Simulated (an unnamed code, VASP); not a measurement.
**BaTe: VASP beside the unnamed code**

Wanted: the spread between two codes on one cell, functional and k mesh. The cell is taken from a series of VASP runs on this material, whose earlier steps may have relaxed, scaled or displaced it; both programs get it as it stands.

Main program and level: unnamed code; plane waves, with VASP 6.6.1 beside it; band structure at HSE06.

## 1. Starting point

It takes space group Fm-3m (No. 225, cubic). Conventional cell: a = 6.986 Å, b = 6.986 Å, c = 6.986 Å, α = 90.00°, β = 90.00°, γ = 90.00°. Ba has 6 Te at 3.49 Å nearest. Nearest to Te lie 6 Ba at 3.49 Å. Farther neighbours and most contacts between anions are not listed.

## 2. The unnamed code: band structure, HSE06

The unnamed code runs on its default PAW (the set named soft_2) files.

Levels along a path test the potential and the projectors away from the mesh points.

input.yaml

```yaml
crystal:
  lattice:
    - [0.0, 3.493, 3.493]
    - [3.493, 0.0, 3.493]
    - [3.493, 3.493, 0.0]
  atoms:
    - { symbol: Ba, position: [0.0, 0.0, 0.0] }
    - { symbol: Te, position: [0.5, 0.5, 0.5] }
hamiltonian:
  xc: { exchange: pbe, correlation: pbe, exx: { coeff: 0.25, omega: 0.2 } }
  pseudopotentials: { kind: paw }
kpoints:
  mp_grid: { grid: [4, 4, 4] }
  band_path:
    path:
      - [0.0, 0.0, 0.0]
      - [0.5, 0.0, 0.5]
      - [0.5, 0.22222, 0.72222]
      - [0.40278, 0.34722, 0.75]
      - [0.125, 0.125, 0.25]
      - [0.27778, 0.27778, 0.27778]
      - [0.55556, 0.38889, 0.55556]
      - [0.58333, 0.25, 0.66667]
      - [0.5, 0.30556, 0.69444]
      - [0.48611, 0.48611, 0.52778]
      - [0.625, 0.25, 0.625]
      - [0.5, 0.0, 0.5]
    npoints: 1
scf:
  occupations: { method: gaussian, width: 0.03 }
  n_extra_bands: 7
output:
  forces: true
  stress: true
  eigenvalues: true
```

Command:

```bash
$ dft run input.yaml --threads 4 --pin off --max-ram 9216MiB --backend cpu --events-out ev --progress --plain --runs-dir out
```

Numbers of over 12 decimals in the logs are rounded to 6 here.

Log:

```text
Warning: output.stress: scf.convergence.dr2_threshold = 1e-7 eV (the SCF's general default) is looser than the 2e-10 eV advised for a printed stress (1e-10 eV for each atom of the cell: 2). What an SCF threshold leaves in a stress goes as its square root, and in the free energy as the threshold itself, and one threshold admits the most on a small cell: [figures from the program's tests cut] Set scf.convergence.dr2_threshold to 2e-10 eV or tighter. The threshold is an SCF's pass mark: one that does not reach it within its budget of iterations ends unconverged, or closes short of it on a stop that the run arms, and scf.convergence.dr2_threshold's page says what that costs each kind of run
Warning: output.stress: scf.exx.energy_threshold = 1e-6 eV is looser than the 2e-8 eV advised for a stress under a hybrid functional (1e-8 eV for each atom of the cell: 2). Every SCF of the exchange loop can meet its threshold on dr2 while the loop round them stops early: no threshold on dr2 bounds what that leaves in the stress. Set scf.exx.energy_threshold to 2e-8 eV or tighter. The threshold is the loop's pass mark: a loop that does not reach it within its budget of cycles ends unconverged, and scf.exx.energy_threshold's page has the law
scf.n_extra_bands = 7 over 13 filled bands (N_el = 26.0): the run solves 20 bands
Engine: dft, aarch64-unknown-linux-gnu
Pseudopotentials: kind: paw
Pseudopotential: Ba, paw, valence charge 10, recommended cutoff 420 eV (normal), Ba.paw
Pseudopotential: Te, paw, valence charge 16, recommended cutoff 420 eV (normal), Te.paw
Functional definition: unnamed
  parameter a_1 = 0.25
  parameter omega_1 = 0.2/angstrom
  exchange = pbe_x + (-a_1)*pbe_x_sr(omega_1) + a_1*exact_x_sr(omega_1)
  correlation = pbe_c
Crystal: 2 atoms, lattice volume = 85.237 Å³
Basis set: ecut = 420 eV, 1687 PW (Γ), exchange–correlation on 72×72×72 points (8 copies of the dense FFT grid, shifted against one another)
Bands: 20, of which v1, the nominal top of the filled ones, is band 13 counted from 1 (12 counted from 0)
Symmetry: 48 space group operations
Space group: Fm-3m (ITA 225), of the structure as read, at distance tolerance 4.4e-5 Å
k-points: 8 of 64
Non-local potential: Ba, projectors of the file, l = 0: 3, l = 1: 2, l = 2: 2, l = 3: 2
Non-local potential: Te, projectors of the file, l = 0: 2, l = 1: 2, l = 2: 2, l = 3: 2
PAW form: soft (Blöchl's): semilocal exchange-correlation on the pseudo side does not see the compensation charge
PAW frozen core: Ba, regenerated for the run's functional, and the local potential with it (the file was generated under x = pbe(κ = 0.804, μ = 0.219515), c = pbe(β = 0.066725))
PAW frozen core: Te, regenerated for the run's functional, and the local potential with it (the file was generated under x = pbe(κ = 0.804, μ = 0.219515), c = pbe(β = 0.066725))
PAW one-centre angular grid: Ba, 194 points (default); XC on 64 Gauss nodes
PAW one-centre angular grid: Te, 590 points (default); XC on 64 Gauss nodes
Initial density: superposition of atomic densities (neutral atoms: chi_scale 0, normalization atom), corrected by the library's trained network
Initial wavefunctions: pseudopotential atomic-orbital guess
Functional: x = pbe(κ = 0.804, μ = 0.219515), c = pbe(β = 0.066725), warm-up for x = pbe(κ = 0.804, μ = 0.219515) + 0.25 (exact − pbe) at short range (hse, ω = 0.2 Å⁻¹), c = pbe(β = 0.066725)
SCF iter   1: F=—  HF=-12933.120602 eV  |F-HF|=—  |Δ(HF+E_count)|=         —  Δρ=7.33e-4  dr2=1.08e-3  ethr=1.77e-3  ⟨swp⟩=15.4  Hψ=987  notcnv=1
preconditioner: auto → none  [insulator: Δε(μ)=1.561 eV  Ē_g=12.178 eV  σ=0.030 eV  W_gap=1.00  n_scr=14 (ndim 8)  ℏωp=15.0 eV  f_vac=0.011  D(μ)=0.00/eV (n_scr^D=0)]
iter 2 solved again at ethr=1.89e-7 eV; its pass at ethr=4.15e-6 eV (dr2=4.92e-5 eV) is discarded
SCF iter   2: F=-12933.121285 eV  HF=-12933.121276 eV  |F-HF|=8.76e-6  |Δ(HF+E_count)|=   6.74e-4  Δρ=2.64e-4  dr2=5.19e-5  ethr=1.89e-7  ⟨swp⟩=3.5  Hψ=866  notcnv=0  defer=1
SCF 1 stopped early in 2 iterations: F = -12933.121285 eV  dr2 = 5.19e-5
  greatest PAW one-centre occupation: 0.997 electrons in one spin orbital (limit 2), on the Te atom at site 1 (counted from 0), in its partial waves of l = 2
Initial density: handed on by an earlier stage of this run
Initial wavefunctions: those handed on with the density
Functional: x = pbe(κ = 0.804, μ = 0.219515) + 0.25 (exact − pbe) at short range (hse, ω = 0.2 Å⁻¹), c = pbe(β = 0.066725)
Exchange kernel: α = 0.2500, screened, ω = 0.2000 Å⁻¹, Wigner–Seitz truncation, v(0) = 1125.7408 eV·Å³, q-mesh 4×4×4, nearest image of the exchange supercell L = 19.76 Å, pair-density grid 18×18×18, without the augmentation charges, whose exchange is taken in its separable form by FFT convolution over the k-point mesh (sized by the pseudopotential files, 27×27×27 at the most), smooth part of the exact exchange by density-matrix convolution
Frozen-core exchange: fock
SCF iter   1: F=—  HF=-12942.745826 eV  |F-HF|=—  |Δ(HF+E_count)|=         —  Δρ=2.40e-3  dr2=1.11e-2  ethr=2.00e-6  ⟨swp⟩=11.2  Hψ=899  notcnv=0
preconditioner: auto → none  [insulator: Δε(μ)=2.333 eV  Ē_g=13.738 eV  σ=0.030 eV  W_gap=1.00  n_scr=14 (ndim 8)  ℏωp=15.0 eV  f_vac=0.011  D(μ)=0.00/eV (n_scr^D=0)]
SCF iter   2: F=—  HF=-12942.741845 eV  |F-HF|=—  |Δ(HF+E_count)|=   3.98e-3  Δρ=9.67e-4  dr2=8.18e-4  ethr=2.00e-6  ⟨swp⟩=5.0  Hψ=561  notcnv=0
SCF iter   3: F=—  HF=-12942.745101 eV  |F-HF|=—  |Δ(HF+E_count)|=   3.26e-3  Δρ=6.56e-4  dr2=2.48e-4  ethr=1.99e-6  ⟨swp⟩=4.9  Hψ=504  notcnv=0  defer=1
SCF iter   4: F=—  HF=-12942.745093 eV  |F-HF|=—  |Δ(HF+E_count)|=   7.17e-6  Δρ=2.95e-4  dr2=5.08e-5  ethr=9.22e-7  ⟨swp⟩=2.2  Hψ=269  notcnv=0
SCF iter   5: F=—  HF=-12942.745098 eV  |F-HF|=—  |Δ(HF+E_count)|=   4.95e-6  Δρ=9.39e-6  dr2=5.77e-6  ethr=1.61e-7  ⟨swp⟩=2.8  Hψ=273  notcnv=0
SCF iter   6: F=-12942.745148 eV  HF=-12942.745149 eV  |F-HF|=1.19e-6  |Δ(HF+E_count)|=   5.03e-5  Δρ=3.67e-5  dr2=2.26e-6  ethr=3.49e-10  ⟨swp⟩=6.6  Hψ=732  notcnv=0  defer=6
SCF 2 stopped early in 6 iterations: F = -12942.745148 eV  dr2 = 2.26e-6
  greatest PAW one-centre occupation: 0.998 electrons in one spin orbital (limit 2), on the Te atom at site 1 (counted from 0), in its partial waves of l = 2
hybrid outer 1: dexx = +3.741e-3 eV, tail = 5.12e-5 eV
Exchange kernel: α = 0.2500, screened, ω = 0.2000 Å⁻¹, Wigner–Seitz truncation, v(0) = 1125.7408 eV·Å³, q-mesh 4×4×4, nearest image of the exchange supercell L = 19.76 Å, pair-density grid 18×18×18, without the augmentation charges, whose exchange is taken in its separable form by FFT convolution over the k-point mesh (sized by the pseudopotential files, 27×27×27 at the most), smooth part of the exact exchange by density-matrix convolution
Frozen-core exchange: fock
SCF iter   1: F=—  HF=-12942.745196 eV  |F-HF|=—  |Δ(HF+E_count)|=         —  Δρ=2.47e-5  dr2=1.12e-6  ethr=9.85e-7  ⟨swp⟩=6.2  Hψ=380  notcnv=0
preconditioner: auto → none  [insulator: Δε(μ)=2.295 eV  Ē_g=13.739 eV  σ=0.030 eV  W_gap=1.00  n_scr=14 (ndim 8)  ℏωp=15.0 eV  f_vac=0.014  D(μ)=0.00/eV (n_scr^D=0)]
SCF iter   2: F=—  HF=-12942.745196 eV  |F-HF|=—  |Δ(HF+E_count)|=   1.49e-7  Δρ=9.76e-6  dr2=5.77e-8  ethr=4.29e-9  ⟨swp⟩=4.6  Hψ=403  notcnv=0
SCF iter   3: F=-12942.745196 eV  HF=-12942.745196 eV  |F-HF|=5.66e-10  |Δ(HF+E_count)|=   5.00e-9  Δρ=2.35e-6  dr2=1.19e-8  ethr=1.88e-10  ⟨swp⟩=4.5  Hψ=407  notcnv=0  defer=3
SCF 3 converged in 3 iterations: F = -12942.745196 eV  dr2 = 1.19e-8
  Residual-converged pass: ⟨swp⟩=4.0  Hψ=409  notcnv=0  max |occ|·‖R‖ = 2.3e-6 eV (tolerance 2.4e-6 eV)  dr2=1.17e-8  dr2_onsite=2.69e-10  max |Δocc| = 0.0e0
hybrid outer 2: dexx = +9.424e-8 eV, tail = 2.76e-8 eV, Δε = 2.10e-3 eV (about 1.42e-4 eV left of the loop's levels)
NSCF: frozen V_eff on 12 k-points
hybrid SCF converged: 2 outer / 9 inner (+2 warm-up), last move |dexx| = 9.42e-8 eV, tail = 2.76e-8 eV
Stability not checked: this state was not tested for a lower state beside it, because the functional holds exact exchange (a hybrid, or Hartree-Fock), whose exchange loop this test does not read (fock_operator; see scf.lower_state_search)
Free energy (F): -12942.745196 eV
Frozen-core exchange: fock
Harris-Foulkes:  -12942.745196 eV  (|F-HF|=5.66e-10)
Internal energy: -12942.745196 eV  (E = F + TS)
E sigma→0 (E₀):  -12942.745196 eV
Fermi energy:    7.102952 eV
--- Per-component energies (eV) ---
  E_band       = -378.366179
  E_kinetic    = 349.636415
  E_local      = -1840.428284  (includes V_loc(G=0)·N_el)
  E_nonlocal   = -254.582778
  E_hartree    = 1036.467908
  E_xc         = -235.908453
  E_vxc        = -193.768891  (∫ρ·V_xc dr)
  E_exx        = -64.627907  (= α·E_x^exact, valence–valence)
  E_paw        = -9891.417065  (= ΣΔE_a)
  E_vpaw       = -382.901053  (= ΣTr[D̂ρ^β])
  E_aug_tail   = -0.000180  (compensation charges beyond the density's cutoff)
  E_ewald      = -2041.556240
  E_core_change = -0.328608  (= ΣΔE_core)
  E_smearing   = -0.000000  (= −TS)
  E_closure    = -0.000003  (closes the sum)
  Σ components = -12942.745196   (vs F -12942.745196, Δ=0.00e0)
--- Forces (eV/Å), atoms counted from 1 ---
  atom   1  Ba    -0.00000000     0.00000000     0.00000000
  atom   2  Te     0.00000000    -0.00000000     0.00000000
  max |Σ_I F_I| component: 2.96e-30 eV/Å
--- Stress (GPa, compression-positive) ---
        0.832908      -0.000000      -0.000000
        0.000000       0.832908      -0.000000
       -0.000000       0.000000       0.832908
  P = ⅓ Tr σ = 0.8329 GPa (8.329 kbar)
--- Band table (eV; the first three rows and the last of 8) ---
  k-point 0: bands = [... 9 lower, -4.4331, 5.9558, 5.9558, 5.9558, 9.7815, 9.8011, 9.8011, 9.8011, ... 3 higher]
  k-point 1: bands = [... 9 lower, -3.9672, 4.5464, 5.2863, 5.2863, 9.9255, 10.5570, 10.5570, 11.7621, ... 3 higher]
  k-point 2: bands = [... 9 lower, -3.5363, 3.5838, 4.8026, 4.8026, 10.8777, 11.8013, 11.9886, 11.9886, ... 3 higher]
  k-point 7: bands = [... 9 lower, -3.9309, 4.6181, 4.9696, 4.9696, 10.3439, 10.3439, 11.7850, 12.2128, ... 3 higher]
```

It took 34 s on 4 threads of Arm Neoverse V2, shared host; peak memory 1.1 GiB.

(Part 1 of 2 ends here.)

[Lines on the potential files, build, host, timing and source positions are cut from VASP's logs without a mark.]

[Logs are printed without paths, hosts, clocks, repeated set-up lines and the standing remarks that a program may print on its own settings, such as how far it seeks lower states.]

[Hosts, paths, dates, database ids (printed as entryN), source tags and the programs' standing remarks are cut or masked in the printed files.]
